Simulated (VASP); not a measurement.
Input of a VASP 6.6.1 run:

INCAR

```
PREC = Accurate
ENCUT = 520
EDIFF = 1E-6
ISMEAR = 0
SIGMA = 0.028999999999999998
LREAL = F
LASPH = T
NELM = 100
ALGO = Normal
ISIF = 2
LWAVE = F
LCHARG = F
ISPIN = 2
MAGMOM = 0 0 3
LORBIT = 11
LMAXMIX = 4
GGA = PE
NBANDS = 22
```

The input KPOINTS:

```
regular mesh
0
Gamma
  8 8 4
```

POSCAR

```
FeI2
1.0
    4.0400000000      0.0000000000      0.0000000000
   -2.0200000000      3.4987426313      0.0000000000
    0.0000000000      0.0000000000      6.7500000000
I Fe
2 1
Direct
    0.6666666667      0.3333333333      0.7500000000
    0.3333333333      0.6666666667      0.2500000000
    0.0000000000      0.0000000000      0.0000000000
```

Potentials or basis: VASP PAW PBE potentials, release 64 (I, Fe).

Command:

```sh
$ cat potpaw_PBE.64/I/POTCAR potpaw_PBE.64/Fe/POTCAR > POTCAR
$ mpirun -np 1 vasp_std > vasp.out
```

(1) Predict the largest force.

(2) Predict the net moment.

(3) What does it give for the site moments?

(4) What does it give for the pressure?

## Answers

(1) 0.587 eV/Å.

(2) 4.00 μB per cell.

(3) I +0.16; Fe +3.42 μB.

(4) -1.2 GPa.

Caveat: the cell's inner coordinates are idealised or old, which leaves forces on the atoms; this functional lacks dispersion, which binds the layers, so the pressure and a relaxed spacing across them are unreliable.

Run time: the PBE single point behind this (3 atoms in its input) took 2.8 min of wall time on one MPI rank of Intel Xeon Platinum 8259CL (Skylake/Cascade Lake). The host was shared with other jobs.
